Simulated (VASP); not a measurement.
# Al9Cl in VASP: single point with PBE

Aim: the single point of Al9Cl with PBE.

Everything below comes from runs of VASP 6.6.1. Logs are shortened: lines on timing, memory, paths and dates and some standing lists are left out, and cuts for length are marked.

### Step 1. The cell of the first run

The cell holds a slab with vacuum, 10 atoms: a = 2.854 Å, b = 9.806 Å, c = 20.290 Å, α = 90.00°, β = 90.00°, γ = 98.37°.

### Step 2. Single point, PBE

Contents of INCAR:

```
SYSTEM = Al9Cl
PREC = Accurate
ENCUT = 400
EDIFF = 1E-6
ISMEAR = 0
SIGMA = 0.1
LREAL = .FALSE.
LASPH = .TRUE.
NELM = 120
ALGO = Normal
ISIF = 2
LWAVE = .FALSE.
LCHARG = .FALSE.
LDIPOL = .TRUE.
IDIPOL = 3
DIPOL = 0.5 0.5 0.333
GGA = PE
NBANDS = 28
GGA_COMPAT = .FALSE.
NELMDL = -8
```

Contents of KPOINTS:

```
regular mesh
0
G
  9 3 1
  0 0 0
```

Contents of POSCAR:

```
Al9Cl
1.0
    2.8535431553      0.0000000000      0.0000000000
   -1.4267715776      9.7014842380      0.0000000000
    0.0000000000      0.0000000000     20.2903703519
Al Cl
9 1
Direct
    0.5324432082      0.0648864163      0.1971378506
    0.6709612116      0.3419224231      0.2462112388
    0.2986648122      0.5973296244      0.2560259164
    0.9263684129      0.8527368258      0.2658405940
    0.0639544186      0.1277109169      0.3154271774
    0.1995835202      0.4042231294      0.3707799915
    0.8288001075      0.6596656514      0.3785021758
    0.4526153831      0.9110819252      0.3874246337
    0.5924854486      0.1814072004      0.4332286794
    1.3424854486      0.6814072004      0.4752300868
```

Potentials or basis: VASP PAW PBE potentials, release 64 (Al, Cl).

Launch:

```
> cat potpaw_PBE.64/Al/POTCAR potpaw_PBE.64/Cl/POTCAR > POTCAR
> mpirun -np 1 vasp_std > vasp.out
```

OUTCAR:

```text
SYSTEM = Al9Cl
   PREC = Accurate
   ENCUT = 400
   EDIFF = 1E-6
   ISMEAR = 0
   LREAL = .FALSE.
   LASPH = .TRUE.
   NELM = 120
   ISIF = 2
   GGA = PE
   NELMDL = -8

 ion  position               nearest neighbor table
   1  0.532  0.065  0.197-   5 2.86   5 2.86   4 2.87   4 2.87   2 2.87
   2  0.671  0.342  0.246-   3 2.87   3 2.87   1 2.87   5 2.89   5 2.89   6 2.96   6 2.97
   3  0.299  0.597  0.256-   2 2.87   2 2.87   4 2.87   4 2.87   7 2.93   7 2.93   6 2.99
   4  0.926  0.853  0.266-   5 2.85   1 2.87   1 2.87   3 2.87   3 2.87   8 2.90   8 2.91   7 2.96

   5  0.064  0.128  0.315-   9 2.83   9 2.83   4 2.85   1 2.86   1 2.86   2 2.89   2 2.89   6 2.91
                             8 2.93   8 2.93
   6  0.200  0.404  0.371-   7 2.86   7 2.87   9 2.88   9 2.89   5 2.91   2 2.96   2 2.97   3 2.99

   7  0.829  0.660  0.379-  10 2.43  10 2.44   8 2.83   8 2.83   6 2.86   6 2.87   3 2.93   3 2.93
                             4 2.96
   8  0.453  0.911  0.387-   9 2.78   7 2.83   7 2.83  10 2.85   4 2.90   4 2.91   5 2.93   5 2.93

   9  0.592  0.181  0.433-   8 2.78   5 2.83   5 2.83   6 2.88   6 2.89
  10  0.342  0.681  0.475-   7 2.43   7 2.44   8 2.85

  LATTYP: Found a base centered orthorhombic cell.
 ALAT       =     2.8535431553
 B/A-ratio  =     6.7996057603
 C/A-ratio  =     7.1105882223

  Lattice vectors:

 A1 = (   1.4267715776,  -9.7014842380,   0.0000000000)
 A2 = (   1.4267715777,   9.7014842380,   0.0000000000)
 A3 = (   0.0000000000,   0.0000000000,  20.2903703519)

Analysis of symmetry for initial positions (statically):
=====================================================================
 Subroutine PRICEL returns:
 Original cell was already a primitive cell.

 Routine SETGRP: Setting up the symmetry group for a
 base centered orthorhombic supercell.

 Subroutine GETGRP returns: Found  1 space group operations
 (whereof  1 operations were pure point group operations)
 out of a pool of  8 trial point group operations.

The static configuration has the point symmetry C_1 .

Analysis of symmetry for dynamics (positions and initial velocities):
=====================================================================
 Subroutine PRICEL returns:
 Original cell was already a primitive cell.

 Routine SETGRP: Setting up the symmetry group for a
 base centered orthorhombic supercell.

 Subroutine GETGRP returns: Found  1 space group operations
 (whereof  1 operations were pure point group operations)
 out of a pool of  8 trial point group operations.

The dynamic configuration has the point symmetry C_1 .

 Subroutine INISYM returns: Found  1 space group operations
 (whereof  1 operations are pure point group operations),
 and found     1 'primitive' translations

----------------------------------------------------------------------------------------

                                     Primitive cell

  volume of cell :     561.7106

  direct lattice vectors                    reciprocal lattice vectors
     2.853543155  0.000000000  0.000000000     0.350441520  0.051538506  0.000000000
    -1.426771578  9.701484238  0.000000000     0.000000000  0.103077011  0.000000000
     0.000000000  0.000000000 20.290370352     0.000000000  0.000000000  0.049284463

  length of vectors
     2.853543155  9.805838748 20.290370352     0.354211062  0.103077011  0.049284463

  position of ions in fractional coordinates (direct lattice)
     0.532443208  0.064886416  0.197137851
     0.670961212  0.341922423  0.246211239
     0.298664812  0.597329624  0.256025916
     0.926368413  0.852736826  0.265840594
     0.063954419  0.127710917  0.315427177
     0.199583520  0.404223129  0.370779992
     0.828800108  0.659665651  0.378502176
     0.452615383  0.911081925  0.387424634
     0.592485449  0.181407200  0.433228679
     0.342485449  0.681407200  0.475230087

  ion indices of the primitive-cell ions
   primitive index   ion index
                 1           1
                 2           2
                 3           3
                 4           4
                 5           5
                 6           6
                 7           7
[... 42 lines left out ...]
 -----------------------------------------------------------------------------

 WARNING: IBZKPT: internal override: KBLOWUP is changed to .FALSE.
      ... skipping the blow-up phase ...

 Subroutine IBZKPT returns following result:
 ===========================================

 Found     14 irreducible k-points:

 Following reciprocal coordinates:
            Coordinates               Weight
  0.000000  0.000000  0.000000      1.000000
  0.111111 -0.000000  0.000000      2.000000
  0.222222 -0.000000  0.000000      2.000000
  0.333333 -0.000000  0.000000      2.000000
  0.444444 -0.000000  0.000000      2.000000
  0.000000  0.333333  0.000000      2.000000
  0.111111  0.333333  0.000000      2.000000
  0.222222  0.333333  0.000000      2.000000
  0.333333  0.333333  0.000000      2.000000
  0.444444  0.333333  0.000000      2.000000
 -0.444444  0.333333  0.000000      2.000000
 -0.333333  0.333333  0.000000      2.000000
 -0.222222  0.333333  0.000000      2.000000
 -0.111111  0.333333  0.000000      2.000000
   k-points           NKPTS =     14   k-points in BZ     NKDIM =     14   number of bands    NBANDS=     28
   number of dos      NEDOS =    301   number of ions     NIONS =     10
   total plane-waves  NPLWV = 179200
   dimension x,y,z NGX =    20 NGY =   64 NGZ =  140
   dimension x,y,z NGXF=    40 NGYF=  128 NGZF=  280
   ions per type =               9   1
   NGX,Y,Z   is equivalent  to a cutoff of  11.65, 10.85, 11.47 a.u.
   NGXF,Y,Z  is equivalent  to a cutoff of  23.30, 21.70, 22.94 a.u.
 SYSTEM =  Al9Cl
   PREC   = accura    normal or accurate (medium, high low for compatibility)
   ISTART =      0    job   : 0-new  1-cont  2-samecut
   ICHARG =      2    charge: 1-file 2-atom 10-const
   ISPIN  =      1    spin polarized calculation?
   LNONCOLLINEAR =      F non collinear calculations
   LSORBIT =      F    spin-orbit coupling
   LASPH  =      T    aspherical Exc in radial PAW
   ENCUT  =  400.0 eV  29.40 Ry    5.42 a.u.   4.65 15.99 33.09*2*pi/ulx,y,z
   NELM   =    120;   NELMIN=  2; NELMDL= -8     # of ELM steps
   EDIFF  = 0.1E-05   stopping-criterion for ELM
   LREAL  =      F    real-space projection
   EDIFFG = 0.1E-04   stopping-criterion for IOM
   NSW    =      0    number of steps for IOM
   IBRION =     -1    ionic relax: 0-MD 1-quasi-New 2-CG
   NFREE  =      0    steps in history (QN), initial steepest desc. (CG)
   ISIF   =      2    stress and relaxation
   ISYM   =      2    0-nonsym 1-usesym 2-fastsym
   POTIM  = 0.5000    time-step for ionic-motion
   TEBEG  =    0.0;   TEEND  =   0.0 temperature during run
   PSTRESS=    0.0 pullay stress
   NELECT =      34.0000    total number of electrons
   NUPDOWN=      -1.0000    fix difference up-down
   EMIN   =  10.00;   EMAX   =-10.00  energy-range for DOS
   EFERMI =   0.00;   METHOD = LEGACY
   ISMEAR =     0;   SIGMA  =   0.10  broadening in eV -4-tet -1-fermi 0-gaus
   EFERMI_NEDOS =   21; number of points for ismear=-14 and -15
   IALGO  =     38    algorithm
   IMIX   =      4    mixing-type and parameters
     AMIX     =   0.40;   BMIX     =  1.00
     AMIX_MAG =   1.60;   BMIX_MAG =  1.00
  volume/ion in A,a.u.               =      56.17       379.06
  Fermi-wavevector in a.u.,A,eV,Ry     =   0.642782  1.214682  5.621499  0.413169
  Thomas-Fermi vector in A             =   1.709565
   LORBIT       =      0    0 simple, 1 ext, 2 COOP (PROOUT), +10 PAW based schemes
   GGA     = PE    functional components
   LHFCALC =     F    Hartree Fock is set to
   AEXX    =    0.0000 exact exchange contribution
   IVDW    =     0    specifies the selected vdW correction
   LEPSILON=     F    determine dielectric tensor
   LRPA    =     F    only Hartree local field effects (RPA)
 non-spin polarized calculation
 Gauss-broadening in eV      SIGMA  =   0.10
  energy-cutoff  :      400.00
  volume of cell :      561.71
 maximum number of plane-waves:     10246
   NGX =  9   NGY = 31   NGZ = 67

 dipolmoment           0.000000      0.000000     -0.067457 electrons x Angstroem

 number of electron      34.0000000 magnetization

 dipolmoment           0.000000      0.000000      0.051027 electrons x Angstroem

 Free energy of the ion-electron system (eV)
  ---------------------------------------------------
  ext. energy  EPLUGINS =         0.00000000
  ---------------------------------------------------
  free energy    TOTEN  =       -33.59923387 eV

  energy without entropy =      -33.56899334  energy(sigma->0) =      -33.58411360

 E-fermi :  -0.7114     XC(G=0):  -3.9716

 val. band max:       -0.7224989185   @ k =   0.4444  -0.0000   0.0000
 cond. band min:      -0.7076689113   @ k =   0.3333   0.3333   0.0000
 fundamental gap:      0.0148300072
 Fermi energy:        -0.7114315612

 k-point     1 :       0.0000    0.0000    0.0000
  band No.  band energies     occupation
      1     -17.5631      2.00000
      2     -10.7499      2.00000
      3      -9.3325      2.00000
      4      -9.1391      2.00000
      5      -8.4986      2.00000
      6      -7.3377      2.00000
[... 423 lines left out ...]
     27       3.5851      0.00000
     28       3.7670      0.00000

------------------------ aborting loop because EDIFF is reached ----------------------------------------

 vacuum level on the upper side and lower side of the slab       (xc-potential included)         0.122        -0.193

  FORCE on cell =-STRESS in cart. coord.  units (eV):
  Direction    XX          YY          ZZ          XY          YZ          ZX
  --------------------------------------------------------------------------------------
  -------------------------------------------------------------------------------------
  Total       -1.8789365     -3.8046192      0.3313733      1.2026868     -0.5638755     -0.0749819
  in kB       -5.3593249    -10.8519847      0.9451821      3.4304454     -1.6083523     -0.2138724
  external PRESSURE =      -5.0887092 kB  Pullay stress =       0.0000000 kB

 VOLUME and BASIS-vectors are now :
 -----------------------------------------------------------------------------
  energy-cutoff  :      400.00
  volume of cell :      561.71
      direct lattice vectors                 reciprocal lattice vectors
     2.853543155  0.000000000  0.000000000     0.350441520  0.051538506  0.000000000
    -1.426771578  9.701484238  0.000000000     0.000000000  0.103077011  0.000000000
     0.000000000  0.000000000 20.290370352     0.000000000  0.000000000  0.049284463

 POSITION                                       TOTAL-FORCE (eV/Angst)
 -----------------------------------------------------------------------------------
      1.42677      0.62949      4.00000         0.019211      0.170790     -0.035103
      1.42677      3.31715      4.99572         0.009380      0.013502     -0.088717
      0.00000      5.79498      5.19486        -0.010624      0.007426      0.147730
      1.42677      8.27281      5.39400        -0.000010     -0.137316     -0.097065
      0.00028      1.23899      6.40013        -0.010266      0.121776     -0.050359
     -0.00721      3.92156      7.52326        -0.001884     -0.178616     -0.187562
      1.42382      6.39974      7.67995         0.009728     -0.370542      0.283883
     -0.00835      8.83885      7.86099        -0.004715      0.451415     -0.043103
      1.43186      1.75992      8.79037        -0.002923     -0.006334      0.096685
      0.00508      6.61066      9.64259        -0.007896     -0.072100     -0.026389
 -----------------------------------------------------------------------------------
    total drift:                               -0.000232      0.000110      0.000135

  FREE ENERGIE OF THE ION-ELECTRON SYSTEM (eV)
  ---------------------------------------------------
  free  energy   TOTEN  =       -33.5992338706 eV

  energy  without entropy=      -33.5689933372  energy(sigma->0) =      -33.58411360

 vacuum level on the upper side and lower side of the slab         3.816         3.483
```

Run time: 2.5 min. Hardware: 1 thread of Intel Xeon 6975P-C (Granite Rapids), shared host; peak memory 0.48 GiB.

What came out:

```
Free energy            : -33.5992 eV
Largest force          : 0.467 eV/Å
Band gap on the k mesh : zero (band 17 reaches -0.31 eV, above the bottom of band 18 at -1.11 eV)
```

Forces on the atoms (eV/Å):
```
Al   0.019  0.171 -0.035
Al   0.009  0.014 -0.089
Al  -0.011  0.007  0.148
Al   0.000 -0.137 -0.097
Al  -0.010  0.122 -0.050
Al  -0.002 -0.179 -0.188
Al   0.010 -0.371  0.284
Al  -0.005  0.451 -0.043
Al  -0.003 -0.006  0.097
Cl  -0.008 -0.072 -0.026
```
